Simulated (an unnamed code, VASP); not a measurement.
# Cross-check of ZrO2 (Cubic zirconia) between VASP and the unnamed code, part 2 of 3

Wanted: the spread between two codes on one cell, functional and k mesh. The cell is taken from a series of runs on this material, whose earlier steps may have relaxed, scaled, displaced or heated it; both programs get it as it stands.

VASP 6.6.1 and the unnamed code.

So far: The starting structure; VASP: zone-centre phonons, LDA, pair 1.

## 2. VASP: zone-centre phonons, LDA, pair 1 (continued)

Level of this step: LDA; plane waves and PAW (O, Zr_sv) (VASP).

Numbers of over 12 decimals in the logs are rounded to 6 here.

From OUTCAR (step 2):

```text
ion  position               nearest neighbor table
   1  0.250  0.250  0.250-   3 2.10   3 2.10   3 2.10   3 2.10
   2  0.750  0.750  0.750-   3 2.10   3 2.10   3 2.10   3 2.10
   3  0.000  0.000  0.000-   2 2.10   2 2.10   2 2.10   1 2.10   1 2.10   1 2.10   2 2.10   1 2.10

  LATTYP: Found a face centered cubic cell.
 ALAT       =     4.8530070364

 Subroutine GETGRP returns: Found 48 space group operations
 (whereof 48 operations were pure point group operations)

The static configuration has the point symmetry O_h .

 Found     29 irreducible k-points:

   k-points           NKPTS =     29   k-points in BZ     NKDIM =     29   number of bands    NBANDS=     18

   dimension x,y,z NGX =    28 NGY =   28 NGZ =   28
   dimension x,y,z NGXF=    56 NGYF=   56 NGZF=   56

   ENCUT  =  600.0 eV  44.10 Ry    6.64 a.u.   6.85  6.85  6.85*2*pi/ulx,y,z

   NELECT =      24.0000    total number of electrons

 k-points in reciprocal lattice and weights: Automatic mesh
   0.00000000  0.00000000  0.00000000       0.002
   0.12500000  0.00000000  0.00000000       0.016
   0.25000000  0.00000000  0.00000000       0.016
   0.37500000  0.00000000  0.00000000       0.016
   0.50000000  0.00000000  0.00000000       0.008
   0.12500000  0.12500000  0.00000000       0.012
   0.25000000  0.12500000  0.00000000       0.047
   0.37500000  0.12500000  0.00000000       0.047
   0.50000000  0.12500000  0.00000000       0.047
[...]
-0.37500000  0.50000000  0.12500000       0.023
  -0.25000000  0.50000000  0.25000000       0.012

 average (electrostatic) potential at core
       1 -66.0581       2 -66.0581       3 -73.0986

  Total        6.4984182      6.4984182      6.4984182      0.0000000      0.0000000      0.0000000
  in kB      364.3723955    364.3723955    364.3723955      0.0000000      0.0000000      0.0000000
  external PRESSURE =     364.3723955 kB  Pullay stress =       0.0000000 kB

  energy-cutoff  :      600.00
  volume of cell :       28.57
      direct lattice vectors                 reciprocal lattice vectors
     0.000000000  2.426503518  2.426503518    -0.206057810  0.206057810  0.206057810
     2.426503518  0.000000000  2.426503518     0.206057810 -0.206057810  0.206057810
     2.426503518  2.426503518  0.000000000     0.206057810  0.206057810 -0.206057810

 POSITION                                       TOTAL-FORCE (eV/Angst)
 -----------------------------------------------------------------------------------
      1.21325      1.21325      1.21325         0.000000      0.000000      0.000000
      3.63976      3.63976      3.63976        -0.000000     -0.000000     -0.000000
      0.00000      0.00000      0.00000        -0.000000     -0.000000     -0.000000
 -----------------------------------------------------------------------------------
    total drift:                                0.000000      0.000000      0.000000

 MACROSCOPIC STATIC DIELECTRIC TENSOR (including local field effects in DFT)
 ------------------------------------------------------
           5.758637    -0.000000     0.000000
           0.000000     5.758637     0.000000
           0.000000    -0.000000     5.758637
 ------------------------------------------------------

 PIEZOELECTRIC TENSOR (including local field effects)  for field in x, y, z        (C/m^2)
          XX          YY          ZZ          XY          YZ          ZX
  --------------------------------------------------------------------------------
  x     0.00000     0.00000     0.00000     0.00000     0.00000     0.00000
  y     0.00000     0.00000     0.00000     0.00000     0.00000     0.00000
  z     0.00000     0.00000     0.00000     0.00000     0.00000     0.00000

 BORN EFFECTIVE CHARGES (including local field effects) (in |e|, cummulative output)
 ---------------------------------------------------------------------------------
 ion    1
    1    -2.89310     0.00000     0.00000
    2     0.00000    -2.89310     0.00000
    3    -0.00000     0.00000    -2.89310
 ion    2
    1    -2.89310     0.00000     0.00000
    2     0.00000    -2.89310     0.00000
    3    -0.00000     0.00000    -2.89310
 ion    3
    1     5.78619     0.00000     0.00000
    2    -0.00000     5.78619     0.00000
    3     0.00000     0.00000     5.78619

 Eigenvectors and eigenvalues of the dynamical matrix
 ----------------------------------------------------

   1 f  =   20.438279 THz   128.417492 2PiTHz  681.747594 cm-1    84.525891 meV
             X         Y         Z           dx          dy          dz
      1.213252  1.213252  1.213252     0.030888   -0.160784    0.687891
      3.639755  3.639755  3.639755    -0.030888    0.160784   -0.687891
      0.000000  0.000000  0.000000    -0.000000    0.000000    0.000000

   2 f  =   20.438279 THz   128.417492 2PiTHz  681.747594 cm-1    84.525891 meV
             X         Y         Z           dx          dy          dz
      1.213252  1.213252  1.213252     0.694409    0.133402    0.000000
      3.639755  3.639755  3.639755    -0.694409   -0.133402   -0.000000
      0.000000  0.000000  0.000000    -0.000000    0.000000    0.000000

   3 f  =   20.438279 THz   128.417492 2PiTHz  681.747594 cm-1    84.525891 meV
             X         Y         Z           dx          dy          dz
      1.213252  1.213252  1.213252    -0.129777    0.675539    0.163724
      3.639755  3.639755  3.639755     0.129777   -0.675539   -0.163724
      0.000000  0.000000  0.000000    -0.000000    0.000000    0.000000

   4 f  =   11.462292 THz    72.019704 2PiTHz  382.340903 cm-1    47.404209 meV
             X         Y         Z           dx          dy          dz
      1.213252  1.213252  1.213252     0.000000    0.000000    0.608516
      3.639755  3.639755  3.639755     0.000000    0.000000    0.608516
      0.000000  0.000000  0.000000     0.000000    0.000000   -0.509329

   5 f  =   11.462292 THz    72.019704 2PiTHz  382.340903 cm-1    47.404209 meV
             X         Y         Z           dx          dy          dz
      1.213252  1.213252  1.213252    -0.000000    0.608516   -0.000000
      3.639755  3.639755  3.639755     0.000000    0.608516   -0.000000
      0.000000  0.000000  0.000000     0.000000   -0.509329    0.000000

   6 f  =   11.462292 THz    72.019704 2PiTHz  382.340903 cm-1    47.404209 meV
             X         Y         Z           dx          dy          dz
      1.213252  1.213252  1.213252    -0.608516    0.000000    0.000000
      3.639755  3.639755  3.639755    -0.608516   -0.000000   -0.000000
      0.000000  0.000000  0.000000     0.509329   -0.000000    0.000000

   7 f/i=    0.003577 THz     0.022474 2PiTHz    0.119313 cm-1     0.014793 meV
             X         Y         Z           dx          dy          dz
      1.213252  1.213252  1.213252     0.002403    0.041151    0.357783
      3.639755  3.639755  3.639755     0.002403    0.041151    0.357783
      0.000000  0.000000  0.000000     0.005741    0.098330    0.854917

   8 f/i=    0.003577 THz     0.022474 2PiTHz    0.119313 cm-1     0.014793 meV
             X         Y         Z           dx          dy          dz
      1.213252  1.213252  1.213252     0.005942   -0.357747    0.041107
      3.639755  3.639755  3.639755     0.005942   -0.357747    0.041107
      0.000000  0.000000  0.000000     0.014197   -0.854830    0.098224

   9 f/i=    0.003577 THz     0.022474 2PiTHz    0.119313 cm-1     0.014793 meV
             X         Y         Z           dx          dy          dz
      1.213252  1.213252  1.213252     0.360093    0.005628   -0.003066
      3.639755  3.639755  3.639755     0.360093    0.005628   -0.003066
      0.000000  0.000000  0.000000     0.860436    0.013449   -0.007325

 MACROSCOPIC STATIC DIELECTRIC TENSOR IONIC CONTRIBUTION
 ------------------------------------------------------
          16.658088    -0.000000     0.000000
          -0.000000    16.658088    -0.000000
           0.000000    -0.000000    16.658088
 ------------------------------------------------------

 ELASTIC MODULI CONTR FROM IONIC RELAXATION (kBar)
 Direction    XX          YY          ZZ          XY          YZ          ZX
 --------------------------------------------------------------------------------
 XX          -0.0000      0.0000     -0.0000      0.0000      0.0000     -0.0000
 YY           0.0000     -0.0000      0.0000     -0.0000     -0.0000      0.0000
 ZZ          -0.0000      0.0000     -0.0000      0.0000      0.0000     -0.0000
 XY           0.0000     -0.0000      0.0000   -905.4623     -0.0000      0.0000
 YZ           0.0000     -0.0000      0.0000     -0.0000   -905.4623      0.0000
 ZX          -0.0000      0.0000     -0.0000      0.0000      0.0000   -905.4623
 --------------------------------------------------------------------------------

 PIEZOELECTRIC TENSOR IONIC CONTR  for field in x, y, z        (C/m^2)
          XX          YY          ZZ          XY          YZ          ZX
  --------------------------------------------------------------------------------
  x    -0.00000    -0.00000    -0.00000     0.00000     0.00000     0.00000
  y     0.00000     0.00000    -0.00000     0.00000    -0.00000    -0.00000
  z     0.00000     0.00000     0.00000     0.00000    -0.00000    -0.00000
```

## 3. The unnamed code: zone-centre phonons, LDA, pair 1

The unnamed code runs on its PAW soft_1 files.

The same cell, functional (in two slightly different forms) and mesh now go to the unnamed code, which takes its cutoff from its data sets.

Contents of input.yaml:

```yaml
crystal:
  lattice:
    - [0.0, 2.4265035182, 2.4265035182]
    - [2.4265035182, 0.0, 2.4265035182]
    - [2.4265035182, 2.4265035182, 0.0]
  atoms:
    - { symbol: O, position: [0.25, 0.25, 0.25] }
    - { symbol: O, position: [0.75, 0.75, 0.75] }
    - { symbol: Zr, position: [0.0, 0.0, 0.0] }
kpoints:
  mp_grid: { grid: [8, 8, 8] }
hamiltonian:
  xc: lda
  pseudopotentials: { kind: paw, paw: { folder: soft_1 }, xc_functional: pbe }
scf:
  occupations: { method: fixed }
output:
  eigenvalues: true
phonons:
  method: dfpt
  dielectric: true
  rigid_motions: translations
```

On the command line:

```console
$ dft run input.yaml --threads 4 --pin off --max-ram 10240MiB --backend cpu --events-out ev --progress --plain --runs-dir out
```

Log:

```text
Engine: dft, aarch64-unknown-linux-gnu
Pseudopotentials: kind: paw
Pseudopotential: O, paw, valence charge 6, recommended cutoff 420 eV (normal), soft_1/O.paw
Pseudopotential: Zr, paw, valence charge 12, recommended cutoff 420 eV (normal), soft_1/Zr.paw
Functional definition: SPW92
  exchange = slater_x
  correlation = pw_c
Crystal: 3 atoms, lattice volume = 28.574 Å³
Basis set: ecut = 420 eV, 537 PW (Γ), exchange–correlation on 48×48×48 points (8 copies of the dense FFT grid, shifted against one another)
Bands: 16, of which v1, the nominal top of the filled ones, is band 12 counted from 1 (11 counted from 0)
Symmetry: 48 space group operations
k-points: 95 of 512 (irreducible under 4 space group operations, time reversal used)
Non-local potential: O, projectors of the file, l = 0: 2, l = 1: 2, l = 2: 1
Non-local potential: Zr, projectors of the file, l = 0: 3, l = 1: 2, l = 2: 2, l = 3: 1
PAW form: soft (Blöchl's): semilocal exchange-correlation on the pseudo side does not see the compensation charge
PAW frozen core: O, regenerated for the run's functional, and the local potential with it (the file was generated under x = pbe(κ = 0.804, μ = 0.219515), c = pbe(β = 0.066725))
PAW frozen core: Zr, regenerated for the run's functional, and the local potential with it (the file was generated under x = pbe(κ = 0.804, μ = 0.219515), c = pbe(β = 0.066725))
PAW one-centre angular grid: O, 110 points (default); XC on 64 Gauss nodes
PAW one-centre angular grid: Zr, 590 points (default); XC on 64 Gauss nodes
Initial density: superposition of atomic densities (chi_scale 0.1, normalization cell, long waves kept (reshape's long-wave potential 0.00 eV rms))
Initial wavefunctions: pseudopotential atomic-orbital guess
Functional: x = slater, c = lda
SCF iter   1: F=—  HF=-5193.562591 eV  |F-HF|=—  |Δ(HF+E_count)|=         —  Δρ=7.01e-2  dr2=1.32e0  ethr=3.10e-3  ⟨swp⟩=4.0  Hψ=6792  notcnv=0  defer=189
preconditioner: auto → none  [insulator: Δε(μ)=4.197 eV  Ē_g=18.497 eV  n_scr=14 (ndim 8)  ℏωp=32.6 eV  f_vac=0.000  ε∞_Penn≈4.1]
SCF iter   2: F=—  HF=-5193.305464 eV  |F-HF|=—  |Δ(HF+E_count)|=   2.57e-1  Δρ=4.24e-2  dr2=2.85e-1  ethr=3.10e-3  ⟨swp⟩=2.0  Hψ=3144  notcnv=0  defer=190
SCF iter   3: F=—  HF=-5193.267882 eV  |F-HF|=—  |Δ(HF+E_count)|=   3.76e-2  Δρ=1.63e-2  dr2=8.03e-2  ethr=1.19e-3  ⟨swp⟩=2.1  Hψ=2434  notcnv=0  defer=190
SCF iter   4: F=—  HF=-5193.257599 eV  |F-HF|=—  |Δ(HF+E_count)|=   1.03e-2  Δρ=3.14e-3  dr2=1.21e-3  ethr=3.34e-4  ⟨swp⟩=2.1  Hψ=2358  notcnv=0  defer=190
SCF iter   5: F=—  HF=-5193.258231 eV  |F-HF|=—  |Δ(HF+E_count)|=   6.31e-4  Δρ=3.31e-4  dr2=1.24e-5  ethr=5.04e-6  ⟨swp⟩=2.1  Hψ=2857  notcnv=0  defer=190
SCF iter   6: F=—  HF=-5193.258238 eV  |F-HF|=—  |Δ(HF+E_count)|=   7.39e-6  Δρ=8.03e-5  dr2=1.49e-6  ethr=5.18e-8  ⟨swp⟩=2.0  Hψ=2267  notcnv=0  defer=4
SCF iter   7: F=—  HF=-5193.258237 eV  |F-HF|=—  |Δ(HF+E_count)|=   1.55e-6  Δρ=1.29e-5  dr2=3.81e-8  ethr=6.21e-9  ⟨swp⟩=2.2  Hψ=2157  notcnv=0
SCF iter   8: F=-5193.258237 eV  HF=-5193.258237 eV  |F-HF|=4.73e-11  |Δ(HF+E_count)|=   7.37e-9  Δρ=5.28e-7  dr2=6.28e-11  ethr=1.00e-12  ⟨swp⟩=7.0  Hψ=10556  notcnv=0
SCF 1 converged in 8 iterations: F = -5193.258237 eV  dr2 = 6.28e-11
  greatest PAW one-centre occupation: 0.994 electrons in one spin orbital (limit 2), on the Zr atom at site 2 (counted from 0), in its partial waves of l = 0
DFPT response loops at Γ: preconditioner auto → none (the input reference at scf.mixing.eps_inf says where Resta's filter doesn't serve); β = 0.50; Broyden in place of MSR1
── the response to a field inside a basis, on 8×8×8 k-points: an SCF that follows is theirs, and a resumed run solves both again ──
Bands: 13, of which v1, the nominal top of the filled ones, is band 12 counted from 1 (11 counted from 0)
k-points: 60 of 512 (irreducible under 12 space group operations)
Initial density: handed on by an earlier stage of this run
Initial wavefunctions: pseudopotential atomic-orbital guess (no wavefunctions were taken with the density)
Eigensolver: Dense (60 Hₖ)
SCF iter   1: F=—  HF=-5193.261477 eV  |F-HF|=—  |Δ(HF+E_count)|=         —  Δρ=7.07e-4  dr2=2.11e-5  ethr=1.00e-1
preconditioner: auto → none  [insulator: Δε(μ)=3.834 eV  Ē_g=16.167 eV  n_scr=14 (ndim 8)  ℏωp=32.6 eV  f_vac=0.012  ε∞_Penn≈5.1]
SCF iter   2: F=—  HF=-5193.261472 eV  |F-HF|=—  |Δ(HF+E_count)|=   4.84e-6  Δρ=3.13e-4  dr2=7.11e-6  ethr=8.78e-8
SCF iter   3: F=—  HF=-5193.261472 eV  |F-HF|=—  |Δ(HF+E_count)|=   5.69e-7  Δρ=1.62e-4  dr2=2.40e-6  ethr=2.96e-8
SCF iter   4: F=-5193.261471 eV  HF=-5193.261471 eV  |F-HF|=1.74e-9  |Δ(HF+E_count)|=   5.97e-7  Δρ=1.28e-5  dr2=1.34e-8  ethr=9.99e-9
SCF 1 converged in 4 iterations: F = -5193.261471 eV  dr2 = 1.34e-8
DFPT response loops at Γ: mixed as the last ones told, above
SCF converged after 8 iterations
Free energy (F): -5193.258237 eV
Harris-Foulkes:  -5193.258237 eV  (|F-HF|=4.73e-11)
Internal energy: -5193.258237 eV  (E = F + TS)
E sigma→0 (E₀):  -5193.258237 eV
Fermi energy:    14.215082 eV
--- Per-component energies (eV) ---
  E_band       = -10.569466
  E_kinetic    = 667.050972
  E_local      = -1005.030286  (includes V_loc(G=0)·N_el)
  E_nonlocal   = 186.042001
  E_hartree    = 349.951246
  E_xc         = -300.001671
  E_vxc        = -370.868872  (∫ρ·V_xc dr)
  E_paw        = -3163.555784  (= ΣΔE_a)
  E_vpaw       = -187.667280  (= ΣTr[D̂ρ^β])
  E_aug_tail   = 0.001589  (compensation charges beyond the density's cutoff)
  E_ewald      = -1928.280546
  E_core_change = 0.564243  (= ΣΔE_core)
  E_smearing   = -0.000000  (= −TS)
  E_closure    = -0.000000  (closes the sum)
  Σ components = -5193.258237   (vs F -5193.258237, Δ=0.00e0)
--- Band table (eV; the first three rows and the last of 95) ---
  k-point 0: bands = [... 8 lower, 8.0415, 13.6163, 13.6163, 13.6163, 17.8280, 17.8280, 21.6618, 25.4485]
  k-point 1: bands = [... 8 lower, 8.6023, 13.2398, 13.2704, 13.2704, 18.2221, 18.2221, 22.1032, 24.7436]
  k-point 2: bands = [... 8 lower, 9.8649, 12.4875, 12.7136, 12.7136, 18.7786, 18.7786, 21.9076, 24.5634]
  k-point 94: bands = [... 8 lower, 11.5893, 11.5893, 12.6304, 13.9638, 19.1984, 19.4435, 21.8443, 21.8443]
--- Phonons (Γ-DFPT): 2 representative perturbations + reference, on 95 of 512 k-points (Σ response iterations 6) ---
  k mesh reduced under 4 symmetry operations, with k and −k counted as one. Each operation leaves every solved perturbation unchanged. A smaller set is not considered because the run solves the response to a homogeneous field
  ASR residual: 1.941e-4 → 0.000e0 eV/Å²; symmetrization residual: 5.050e-7 eV/Å²
  ASR residual per site (eV/Å²): 1.94e-4 1.94e-4 1.47e-4
  Γ frequencies (cm⁻¹): 0.00 0.00 0.00 374.52 374.52 374.52 677.94 677.94 677.94
  ε∞ (high-frequency dielectric tensor):
        5.746063     0.000000    -0.000000
        0.000000     5.746063    -0.000000
       -0.000000    -0.000000     5.746063
  ε⁰ (static dielectric tensor: ions relaxed, cell fixed):
       23.102614    -0.000000     0.000000
       -0.000000    23.102614    -0.000000
        0.000000    -0.000000    23.102614
  ε⁰ − ε∞ (ionic part):
       17.356551    -0.000000     0.000000
       -0.000000    17.356551    -0.000000
        0.000000    -0.000000    17.356551
  softest optical mode at Γ: 374.52 cm⁻¹; the repairs (sum rule, projections) moved no ω² at Γ by more than (1.84 cm⁻¹)²
  Born effective charges Z* (e; rows j = field, columns β = displacement):
    site 0:
        -2.89351   -0.00000   -0.00000
         0.00000   -2.89351    0.00000
         0.00000   -0.00000   -2.89351
    site 1:
        -2.89351   -0.00000    0.00000
         0.00000   -2.89351    0.00000
        -0.00000   -0.00000   -2.89351
    site 2:
         5.78702    0.00000    0.00000
        -0.00000    5.78702   -0.00000
         0.00000    0.00000    5.78702
  Z* charge neutrality: 1.326e-3 e pre-enforcement
  solved inside a basis spanned on kpoints, on 8×8×8 k-points, its susceptibility summed on 12×12×12: ε∞ is read to err by 1.5e-2, Z* by 1.9e-2 e (field_mesh: kpoints solves on kpoints); Z* is corrected for what the basis lacks
  optical modes at Γ without the LO–TO term, one row a degenerate level:
      ω (cm⁻¹)  modes    IR ((D/Å)²/amu)
        374.52      3            97.8480
        677.94      3             0.0000
  optical modes at Γ + LO–TO along q̂ = [1.0000, 0.0000, 0.0000]:
      ω (cm⁻¹)  modes    IR ((D/Å)²/amu)
        374.52      2            65.2320
        677.94      3             0.0000
        750.97      1            32.6160
  optical modes at Γ + LO–TO along q̂ = [0.0000, 1.0000, 0.0000]:
      ω (cm⁻¹)  modes    IR ((D/Å)²/amu)
        374.52      2            65.2320
        677.94      3             0.0000
        750.97      1            32.6160
  optical modes at Γ + LO–TO along q̂ = [0.0000, 0.0000, 1.0000]:
      ω (cm⁻¹)  modes    IR ((D/Å)²/amu)
        374.52      2            65.2320
        677.94      3             0.0000
        750.97      1            32.6160
```

It took 19 s on 4 threads of Arm Neoverse N1, shared host; peak memory 0.46 GiB.

## 4. Side by side

Known differences besides the potentials themselves: the two LDA forms differ slightly; fixed occupations in the unnamed code, narrow Gaussian smearing in VASP; VASP's response is taken on the typed mesh, the unnamed code refines its own for the field response alone; the cutoff is 420 eV in the unnamed code and 600 eV in VASP; VASP's log shows a relativistic correction to its local exchange, the unnamed code's none. Total energies have different zeros and are not compared.

Compared:

```csv
quantity,unnamed code,VASP,difference
ε∞ xx,5.75,5.76,-0.22 %
ε∞ yy,5.75,5.76,-0.22 %
ε∞ zz,5.75,5.76,-0.22 %
Born charge of O1 (mean of the diagonal) (e),-2.89,-2.89,0.00
Born charge of Zr3 (mean of the diagonal) (e),5.79,5.79,0.00
optical mode 1 to 3 (cm⁻¹),374.5,382.3,-2.05 %
optical mode 4 to 6 (cm⁻¹),677.9,681.7,-0.56 %
```

Modes are paired by rising frequency, not by their patterns, so a pair may set unlike modes beside each other; they are those without the splitting of longitudinal modes.

(Part 2 of 3 ends here.)

[Lines on the potential files, build, host, timing and source positions are cut from VASP's logs without a mark.]

[Logs are printed without paths, hosts, clocks, repeated set-up lines and the standing remarks that a program may print on its own settings, such as how far it seeks lower states.]

[Hosts, paths, dates, database ids (printed as entryN), source tags and the programs' standing remarks are cut or masked in the printed files.]

[VASP runs that did not converge can be left out without a line of their own.]
